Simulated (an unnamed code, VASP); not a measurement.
# YPb3 in two plane-wave programs

Wanted: the spread between two codes on one cell, functional and k mesh.

Main program and level: unnamed code; plane waves, with VASP 6.6.1 beside it; relaxation of cell and atoms at PBEsol.

### Step 1. Starting point

The structure is cubic, space group Pm-3m (No. 221). Conventional cell: a = 4.814 Å, b = 4.814 Å, c = 4.814 Å, α = 90.00°, β = 90.00°, γ = 90.00°. Nearest to Pb lie 8 Pb at 3.40 Å and 4 Y at 3.40 Å. Y has 12 Pb at 3.40 Å nearest. Farther neighbours are not listed.

### Step 2. The unnamed code: relaxation of cell and atoms, PBEsol

The unnamed code runs on its default PAW (the set named soft_2) files.

The relaxed volume is the usual yardstick between codes: its relative difference is about their pressure difference at one cell divided by the bulk modulus.

Contents of input.yaml:

```yaml
crystal:
  lattice:
    - [4.814, 0.0, 0.0]
    - [0.0, 4.814, 0.0]
    - [0.0, 0.0, 4.814]
  atoms:
    - { symbol: Pb, position: [0.5, 0.5, 0.0] }
    - { symbol: Pb, position: [0.5, 0.0, 0.5] }
    - { symbol: Pb, position: [0.0, 0.5, 0.5] }
    - { symbol: "Y", position: [0.0, 0.0, 0.0] }
hamiltonian:
  xc: pbesol
  pseudopotentials: { kind: paw }
kpoints:
  mp_grid: { grid: [5, 5, 5] }
scf:
  occupations: { method: fermi_dirac, width: 0.05 }
relax:
  f_tol: 0.01
  max_steps: 60
  cell: { stress_tol: 0.05 }
output:
  forces: true
  stress: true
```

Run with:

```bash
$ dft run input.yaml --threads 4 --pin off --max-ram 9216MiB --backend cpu --events-out ev --progress --plain --runs-dir out
```

Numbers of over 12 decimals in the logs are rounded to 6 here.

Output:

```text
Engine: dft, x86_64-unknown-linux-gnu
Pseudopotentials: kind: paw
Pseudopotential: Pb, paw, valence charge 14, recommended cutoff 420 eV (normal), Pb.paw
Pseudopotential: Y, paw, valence charge 11, recommended cutoff 420 eV (normal), Y.paw
Functional definition: PBEsol
  exchange = pbesol_x
  correlation = pbesol_c
Crystal: 4 atoms, lattice volume = 111.563 Å³
Basis set: ecut = 420 eV, 2109 PW (Γ), exchange–correlation on 72×72×72 points (8 copies of the dense FFT grid, shifted against one another)
Bands: 32, of which v1, the nominal top of the filled ones, is band 27 counted from 1 (26 counted from 0)
Symmetry: 48 space group operations
Space group: Pm-3m (ITA 221), of the structure as read, at distance tolerance 4.8e-5 Å
k-points: 10 of 125
Non-local potential: Pb, projectors of the file, l = 0: 2, l = 1: 2, l = 2: 2, l = 3: 2
Non-local potential: Y, projectors of the file, l = 0: 3, l = 1: 2, l = 2: 2, l = 3: 1
PAW form: soft (Blöchl's): semilocal exchange-correlation on the pseudo side does not see the compensation charge
PAW frozen core: Pb, regenerated for the run's functional, and the local potential with it (the file was generated under x = pbe(κ = 0.804, μ = 0.219515), c = pbe(β = 0.066725))
PAW frozen core: Y, regenerated for the run's functional, and the local potential with it (the file was generated under x = pbe(κ = 0.804, μ = 0.219515), c = pbe(β = 0.066725))
PAW one-centre angular grid: Pb, 590 points (default); XC on 64 Gauss nodes
PAW one-centre angular grid: Y, 590 points (default); XC on 64 Gauss nodes
Initial density: superposition of atomic densities (neutral atoms: chi_scale 0, normalization atom), corrected by the library's trained network
Initial wavefunctions: pseudopotential atomic-orbital guess
Functional: x = pbesol(κ = 0.804, μ = 0.123457), c = pbesol(β = 0.046)
SCF iter   1: F=—  HF=-39061.306459 eV  |F-HF|=—  |Δ(HF+E_count)|=         —  Δρ=3.03e-3  dr2=1.50e-2  ethr=1.77e-3  ⟨swp⟩=7.0  Hψ=1388  notcnv=0
preconditioner: auto → Kerker (q_TF=auto, 2.410 Å⁻¹)  [metal: Δε(μ)=0.118 eV  Ē_g=15.815 eV  σ=0.050 eV  W_gap=0.43  n_scr=26 (ndim 8)  ℏωp=25.1 eV  f_vac=0.000  D(μ)=1.39/eV (n_scr^D=6)]
SCF iter   2: F=—  HF=-39061.305874 eV  |F-HF|=—  |Δ(HF+E_count)|=   5.85e-4  Δρ=1.73e-3  dr2=5.54e-3  ethr=2.83e-5  ⟨swp⟩=2.0  Hψ=474  notcnv=0  defer=1
SCF iter   3: F=—  HF=-39061.304421 eV  |F-HF|=—  |Δ(HF+E_count)|=   1.45e-3  Δρ=2.84e-4  dr2=1.80e-4  ethr=1.04e-5  ⟨swp⟩=3.0  Hψ=567  notcnv=0  defer=1
SCF iter   4: F=—  HF=-39061.304384 eV  |F-HF|=—  |Δ(HF+E_count)|=   3.67e-5  Δρ=1.12e-4  dr2=2.49e-5  ethr=3.40e-7  ⟨swp⟩=3.0  Hψ=579  notcnv=0  defer=1
SCF iter   5: F=—  HF=-39061.304390 eV  |F-HF|=—  |Δ(HF+E_count)|=   5.40e-6  Δρ=3.21e-5  dr2=2.37e-6  ethr=4.70e-8  ⟨swp⟩=3.0  Hψ=548  notcnv=0  defer=2
SCF iter   6: F=-39061.304389 eV  HF=-39061.304389 eV  |F-HF|=1.74e-8  |Δ(HF+E_count)|=   3.65e-7  Δρ=8.55e-6  dr2=9.81e-8  ethr=1.89e-10  ⟨swp⟩=3.0  Hψ=1265  notcnv=0
SCF 1 converged in 6 iterations: F = -39061.304389 eV  dr2 = 9.81e-8
  greatest PAW one-centre occupation: 0.992 electrons in one spin orbital (limit 2), on the Y atom at site 3 (counted from 0), in its partial waves of l = 0
relax step   1: F+E_penalty+E_count = -39061.30438930 eV  Δ(F+E_penalty+E_count) = +0.000e0 eV  max|allowed force component| = 3.576e-29 eV/Å  Δτ_max = 0.0000 Å  P = -0.224 GPa  Ω = 111.563 Å³  (6 SCF iters, dr2 threshold 1.00e-7 eV, accepted)
[...]
relax step   2: F+E_penalty+E_count = -39061.30469011 eV  Δ(F+E_penalty+E_count) = -3.008e-4 eV  max|allowed force component| = 1.131e-29 eV/Å  Δτ_max = 0.0000 Å  P = +0.109 GPa  Ω = 110.916 Å³  energy of the carried Pulay correction = +6.492e-5 eV  (4 SCF iters, dr2 threshold 1.26e-7 eV, accepted)
[...]
relax step   3: F+E_penalty+E_count = -39061.30473985 eV  Δ(F+E_penalty+E_count) = -4.974e-5 eV  max|allowed force component| = 6.130e-30 eV/Å  Δτ_max = 0.0000 Å  P = -0.001 GPa  Ω = 111.127 Å³  energy of the carried Pulay correction = +4.370e-5 eV  (5 SCF iters, dr2 threshold 2.97e-8 eV, accepted)
[...]
relax step   4: F+E_penalty+E_count = -39061.30470509 eV  Δ(F+E_penalty+E_count) = +3.477e-5 eV  max|allowed force component| = 6.886e-30 eV/Å  Δτ_max = 0.0000 Å  P = -0.001 GPa  Ω = 111.127 Å³  stress off target by 8.33e-4 GPa  SCF on the basis re-selected at this cell (its energy is not comparable with the rows above)  (4 SCF iters)
basis re-selected at this cell: Δ(F+E_penalty+E_count) = +3.477e-5 eV, ΔP = -0.000 GPa vs the last step (what re-selecting the basis moved, of the pressure what is left beyond the Pulay correction that the steps carried, after the strain that the cell walked since its last selection, with what the two solves' SCF thresholds leave and, on support functions, any second-order correction that the steps lacked; it is no m [...]
SCF converged after 4 iterations
Free energy (F): -39061.304705 eV
Harris-Foulkes:  -39061.304705 eV  (|F-HF|=2.91e-11)
Internal energy: -39061.294311 eV  (E = F + TS)
E sigma→0 (E₀):  -39061.299508 eV
Entropy (-TS):   -0.010394 eV (-2.598 meV/atom)
Fermi energy:    11.983638 eV
--- Per-component energies (eV) ---
  E_band       = -162.790966
  E_kinetic    = 1178.386826
  E_local      = -3473.325283  (includes V_loc(G=0)·N_el)
  E_nonlocal   = 1106.260698
  E_hartree    = 1346.396516
  E_xc         = -830.145169
  E_vxc        = -598.666629  (∫ρ·V_xc dr)
  E_paw        = -33544.710150  (= ΣΔE_a)
  E_vpaw       = -1068.239713  (= ΣTr[D̂ρ^β])
  E_aug_tail   = 0.000154  (compensation charges beyond the density's cutoff)
  E_ewald      = -4844.493026
  E_core_change = 0.335123  (= ΣΔE_core)
  E_smearing   = -0.010394  (= −TS)
  E_closure    = -0.000000  (closes the sum)
  Σ components = -39061.304705   (vs F -39061.304705, Δ=0.00e0)
--- Forces (eV/Å), atoms counted from 1 ---
  atom   1  Pb    -0.00000000     0.00000000    -0.00000000
  atom   2  Pb    -0.00000000     0.00000000    -0.00000000
  atom   3  Pb    -0.00000000     0.00000000     0.00000000
  atom   4  Y      0.00000000     0.00000000    -0.00000000
  max |Σ_I F_I| component: 8.09e-30 eV/Å
--- Stress (GPa, compression-positive) ---
       -0.000833      -0.000000      -0.000000
       -0.000000      -0.000833      -0.000000
       -0.000000      -0.000000      -0.000833
  P = ⅓ Tr σ = -0.0008 GPa (-0.008 kbar)
--- Relaxed structure (3 steps of the walk, 3 accepted, 1 SCFs on fresh bases) ---
  F+E_penalty+E_count = -39061.30470509 eV   max|allowed force component| = 6.886e-30 eV/Å   (the final SCF, on the basis selected at the relaxed cell)
  cell:  # Å, volume = 111.1268 Å³
    - [4.807725, 0, 0]
    - [0, 4.807725, 0.0]
    - [0, 0.0, 4.807725]
  atoms:
    - { symbol: Pb, position: [0.5, 0.5, 0] }
    - { symbol: Pb, position: [0.5, 0, 0.5] }
    - { symbol: Pb, position: [0, 0.5, 0.5] }
    - { symbol: Y, position: [0, 0, 0] }
```

Run time: 1.8 s. Hardware: 4 threads of Intel Xeon 6975P-C (Granite Rapids), shared host; peak memory 0.46 GiB.

### Step 3. VASP: relaxation of cell and atoms, PBEsol

The same cell, functional, mesh and smearing now go to VASP, with its own data sets and cutoff.

Lines of VASP's logs that name or quote its potential files are left out.

Contents of INCAR:

```
SYSTEM = YPb3
PREC = Accurate
ENCUT = 520
EDIFF = 1E-06
NELM = 100
ISMEAR = -1
SIGMA = 0.05
LREAL = .FALSE.
ALGO = Normal
GGA = PS
NBANDS = 32
LORBIT = 11
LWAVE = .FALSE.
LCHARG = .FALSE.
KPAR = 2
IBRION = 2
NSW = 60
ISIF = 3
EDIFFG = -0.01
```

Contents of POSCAR:

```
YPb3
1.0
    4.8140000000      0.0000000000      0.0000000000
    0.0000000000      4.8140000000      0.0000000000
    0.0000000000      0.0000000000      4.8140000000
Pb Y
3 1
Direct
    0.5000000000      0.5000000000      0.0000000000
    0.5000000000      0.0000000000      0.5000000000
    0.0000000000      0.5000000000      0.5000000000
    0.0000000000      0.0000000000      0.0000000000
```

Contents of KPOINTS:

```
Automatic mesh
0
Gamma
5 5 5
0 0 0
```

The projector-augmented-wave data sets are Pb_d and Y_sv (PBE family, release 64).

Run with:

```bash
$ mpirun -np 2 vasp_std
```

Output:

```text
[banner, memory and clock lines left out]
running    2 mpi-ranks, on    1 nodes
 distrk:  each k-point on    1 cores,    2 groups
 distr:  one band on    1 cores,    1 groups

 POSCAR found type information on POSCAR PbY
 POSCAR found :  2 types and       4 ions
|                                                                             |
|               ----> ADVICE to this user running VASP <----                  |
|                                                                             |
|     You enforced a specific xc type in the INCAR file but a different       |
|     [... a line on the potential file left out ...]
|     I HOPE YOU KNOW WHAT YOU ARE DOING!                                     |
|                                                                             |

 LDA part: xc-table for (Slater+PW92), standard interpolation
 POSCAR, INCAR and KPOINTS ok, starting setup
 FFT: planning ... GRIDC
 FFT: planning ... GRID_SOFT
 FFT: planning ... GRID
 WAVECAR not read
 entering main loop
       N       E                     dE             d eps       ncg     rms          rms(c)
DAV:   1     0.592171604041E+03    0.59217E+03   -0.26123E+04   640   0.195E+03
DAV:   2     0.310720143830E+02   -0.56110E+03   -0.55351E+03   648   0.501E+02
DAV:   3    -0.183368321734E+02   -0.49409E+02   -0.48969E+02   776   0.182E+02
DAV:   4    -0.208414499793E+02   -0.25046E+01   -0.24966E+01  1072   0.395E+01
DAV:   5    -0.209081503351E+02   -0.66700E-01   -0.66697E-01   944   0.492E+00    0.191E+01
DAV:   6    -0.203006482373E+02    0.60750E+00   -0.12357E+00   744   0.542E+00    0.128E+01
DAV:   7    -0.202402238443E+02    0.60424E-01   -0.11783E+00   984   0.586E+00    0.338E+00
DAV:   8    -0.202253549573E+02    0.14869E-01   -0.55205E-01   736   0.271E+00    0.101E+00
DAV:   9    -0.202118222934E+02    0.13533E-01   -0.13910E-01   824   0.124E+00    0.226E-01
DAV:  10    -0.202111596181E+02    0.66268E-03   -0.66717E-03   848   0.459E-01    0.327E-01
DAV:  11    -0.202111620260E+02   -0.24079E-05   -0.10111E-03   976   0.141E-01    0.149E-01
DAV:  12    -0.202111645471E+02   -0.25211E-05   -0.90520E-05   856   0.389E-02    0.578E-02
DAV:  13    -0.202111608043E+02    0.37428E-05   -0.11928E-05   720   0.136E-02    0.247E-02
DAV:  14    -0.202111596604E+02    0.11439E-05   -0.57848E-06   744   0.109E-02    0.592E-03
DAV:  15    -0.202111596478E+02    0.12606E-07   -0.32820E-07   448   0.418E-03
   1 F= -.20211160E+02 E0= -.20205929E+02  d E =-.202112E+02
 curvature:   0.00 expect dE= 0.000E+00 dE for cont linesearch  0.000E+00
 trial: gam= 0.00000 g(F)=  0.000E+00 g(S)=  0.154E-02 ort = 0.000E+00 (trialstep = 0.100E+01)
 search vector abs. value=  0.154E-02
 bond charge predicted
       N       E                     dE             d eps       ncg     rms          rms(c)
DAV:   1    -0.202432192890E+02   -0.32060E-01   -0.10032E+00   768   0.131E+01    0.998E-01
DAV:   2    -0.202165633768E+02    0.26656E-01   -0.73809E-02   872   0.339E+00    0.424E-01
DAV:   3    -0.202113158775E+02    0.52475E-02   -0.20222E-02   968   0.160E+00    0.915E-02
DAV:   4    -0.202114349529E+02   -0.11908E-03   -0.14870E-03  1088   0.186E-01    0.123E-01
DAV:   5    -0.202115290166E+02   -0.94064E-04   -0.17218E-04  1016   0.512E-02    0.469E-02
DAV:   6    -0.202115615147E+02   -0.32498E-04   -0.33011E-05   944   0.356E-02    0.175E-02
DAV:   7    -0.202115784337E+02   -0.16919E-04   -0.20382E-05  1008   0.224E-02    0.118E-02
DAV:   8    -0.202115822831E+02   -0.38494E-05   -0.51006E-06   664   0.155E-02    0.355E-03
DAV:   9    -0.202115823058E+02   -0.22718E-07   -0.35255E-07   496   0.355E-03
   2 F= -.20211582E+02 E0= -.20206461E+02  d E =-.422658E-03
 trial-energy change:   -0.000423  1 .order   -0.000413   -0.001536    0.000710
 step:   0.6895(harm=  0.6839)  dis= 0.00000  next Energy=   -20.211692 (dE=-0.533E-03)
 bond charge predicted
       N       E                     dE             d eps       ncg     rms          rms(c)
DAV:   1    -0.202147317017E+02   -0.31494E-02   -0.97362E-02   768   0.413E+00    0.309E-01
DAV:   2    -0.202121937600E+02    0.25379E-02   -0.70610E-03   872   0.104E+00    0.133E-01
DAV:   3    -0.202116799717E+02    0.51379E-03   -0.19717E-03   984   0.499E-01    0.287E-02
DAV:   4    -0.202116866471E+02   -0.66753E-05   -0.14216E-04  1064   0.582E-02    0.385E-02
DAV:   5    -0.202116908623E+02   -0.42152E-05   -0.17195E-05   928   0.160E-02    0.147E-02
DAV:   6    -0.202116914139E+02   -0.55163E-06   -0.28708E-06   680   0.124E-02
   3 F= -.20211691E+02 E0= -.20206535E+02  d E =-.531766E-03
 curvature:  -0.34 expect dE=-0.457E-05 dE for cont linesearch -0.457E-05
 trial: gam= 0.00000 g(F)=  0.156E-63 g(S)=  0.134E-04 ort =-0.143E-03 (trialstep = 0.938E+00)
 search vector abs. value=  0.134E-04
 reached required accuracy - stopping structural energy minimisation
```

OUTCAR, selected parts (step 3):

```text
ion  position               nearest neighbor table
   1  0.500  0.500  0.000-   2 3.40   3 3.40   4 3.40   2 3.40   3 3.40   2 3.40   4 3.40   2 3.40
                             3 3.40   4 3.40   3 3.40   4 3.40
   2  0.500  0.000  0.500-   1 3.40   3 3.40   4 3.40   1 3.40   4 3.40   1 3.40   3 3.40   1 3.40
                             3 3.40   4 3.40   4 3.40   3 3.40
   3  0.000  0.500  0.500-   1 3.40   2 3.40   4 3.40   1 3.40   4 3.40   2 3.40   4 3.40   4 3.40
                             1 3.40   2 3.40   1 3.40   2 3.40
   4  0.000  0.000  0.000-   1 3.40   2 3.40   3 3.40   2 3.40   3 3.40   1 3.40   3 3.40   3 3.40
                             1 3.40   2 3.40   2 3.40   1 3.40

  LATTYP: Found a simple cubic cell.
 ALAT       =     4.8140000000

 Subroutine GETGRP returns: Found 48 space group operations
 (whereof 48 operations were pure point group operations)

The static configuration has the point symmetry O_h .

 Found     10 irreducible k-points:

   k-points           NKPTS =     10   k-points in BZ     NKDIM =     10   number of bands    NBANDS=     32

   dimension x,y,z NGX =    36 NGY =   36 NGZ =   36
   dimension x,y,z NGXF=    72 NGYF=   72 NGZF=   72

   ENCUT  =  520.0 eV  38.22 Ry    6.18 a.u.   8.95  8.95  8.95*2*pi/ulx,y,z

   NELECT =      53.0000    total number of electrons

 k-points in reciprocal lattice and weights: Automatic mesh
   0.00000000  0.00000000  0.00000000       0.008
   0.20000000  0.00000000  0.00000000       0.048
   0.40000000  0.00000000  0.00000000       0.048
   0.20000000  0.20000000  0.00000000       0.096
   0.40000000  0.20000000  0.00000000       0.192
   0.40000000  0.40000000  0.00000000       0.096
   0.20000000  0.20000000  0.20000000       0.064
   0.40000000  0.20000000  0.20000000       0.192
   0.40000000  0.40000000  0.20000000       0.192
   0.40000000  0.40000000  0.40000000       0.064

 average (electrostatic) potential at core
       1 -89.8708       2 -89.8708       3 -89.8708       4 -34.0828

 E-fermi :   7.1346

 k-point     1 :       0.0000    0.0000    0.0000
  band No.  band energies     occupation
    ...
     21       0.4698      2.00000
     22       0.4698      2.00000
     23       4.3900      2.00000
     24       4.3900      2.00000
     25       4.3900      2.00000
     26       8.6744      0.00000
     27       8.6744      0.00000
     28       8.6744      0.00000
     29       8.6809      0.00000
     30       8.6809      0.00000
    ...

 k-point     2 :       0.2000    0.0000    0.0000
  band No.  band energies     occupation
    ...
     22       0.5686      2.00000
     23       4.5291      2.00000
     24       4.5291      2.00000
     25       5.0591      2.00000
     26       6.9266      1.96928
     27       7.7711      0.00001
     28       7.7711      0.00001
     29       8.6828      0.00000
     30       8.7895      0.00000
     31       9.7756      0.00000
    ...

 k-point     3 :       0.4000    0.0000    0.0000
  band No.  band energies     occupation
    ...
     22       0.7535      2.00000
     23       4.7629      2.00000
     24       4.7629      2.00000
     25       5.7199      2.00000
     26       6.1666      2.00000
     27       7.2664      0.13385
     28       7.2664      0.13385
     29       8.5192      0.00000
     30       8.6967      0.00000
     31       9.2709      0.00000
    ...

  Total        0.0192315      0.0192315      0.0192315     -0.0000000     -0.0000000      0.0000000
  in kB        0.2776123      0.2776123      0.2776123     -0.0000000     -0.0000000      0.0000000
  external PRESSURE =       0.2776123 kB  Pullay stress =       0.0000000 kB

  energy-cutoff  :      520.00
  volume of cell :      110.99
      direct lattice vectors                 reciprocal lattice vectors
     4.805753108 -0.000000000 -0.000000000     0.208083931  0.000000000 -0.000000000
    -0.000000000  4.805753108 -0.000000000     0.000000000  0.208083931  0.000000000
     0.000000000 -0.000000000  4.805753108     0.000000000  0.000000000  0.208083931

 POSITION                                       TOTAL-FORCE (eV/Angst)
 -----------------------------------------------------------------------------------
      2.40288      2.40288     -0.00000         0.000000      0.000000      0.000000
      2.40288     -0.00000      2.40288         0.000000     -0.000000      0.000000
     -0.00000      2.40288      2.40288        -0.000000     -0.000000      0.000000
      0.00000      0.00000      0.00000         0.000000      0.000000      0.000000
 -----------------------------------------------------------------------------------
    total drift:                                0.000000      0.000000      0.000000

  FREE ENERGIE OF THE ION-ELECTRON SYSTEM (eV)
  ---------------------------------------------------
  free  energy   TOTEN  =       -20.2116914139 eV

  energy  without entropy=      -20.2013789244  energy(sigma->0) =      -20.20653517

 reached required accuracy - stopping structural energy minimisation

 total charge
# of ion       s       p       d       f       tot
--------------------------------------------------
    1        1.343   0.898   9.804   0.000  12.045
    2        1.343   0.898   9.804   0.000  12.045
    3        1.343   0.898   9.804   0.000  12.045
    4        2.175   6.184   0.971   0.021   9.351
--------------------------------------------------
tot          6.204   8.878  30.383   0.021  45.485

[... 3 further parts left out ...]
```

### Step 4. Comparison

Known differences besides the potentials themselves: both relaxations stop at a tolerance, which leaves soft axes loose, and VASP keeps its plane-wave basis; the cutoff is 420 eV in the unnamed code and 520 eV in VASP; the unnamed code makes its cores anew for this functional, VASP keeps those of its PBE data sets; VASP leaves aspherical gradient terms in its spheres out (LASPH is not set), the unnamed code keeps them; the unnamed code adds a Pulay correction to the stress that steers its cell, VASP none. Total energies have different zeros and are not compared.

Compared:

```
                                         quantity  unnamed   VASP  difference
                                      volume (Å³)  111.13  110.99     +0.12 %
edge a after relaxation, in the typed setting (Å)   4.808   4.806     +0.04 %
```

The walks stopped with 0.00 GPa left in the unnamed code and 0.03 GPa in VASP; each walk ends within a tolerance, so the volume difference is uncertain by about these residues over the bulk modulus, most in soft cells.

### Step 5. Results

| Item | Value |
| --- | --- |
| difference in volume (relaxation of cell and atoms, PBEsol) | 0.12 % |

**Reading.** The difference in volume is 0.12 % (relaxation of cell and atoms, PBEsol), within the 1.2 % picked in this series as the mark of a large difference, as far as the stopping tolerances let one tell. Such differences can come from data sets, numerical settings and the points named under the comparisons, not from the functional's error against experiment.

[Lines on the potential files, build, host, timing and source positions are cut from VASP's logs without a mark.]

[Logs are printed without paths, hosts, clocks, repeated set-up lines and the standing remarks that a program may print on its own settings, such as how far it seeks lower states.]

[Hosts, paths, dates, database ids (printed as entryN), source tags and the programs' standing remarks are cut or masked in the printed files.]
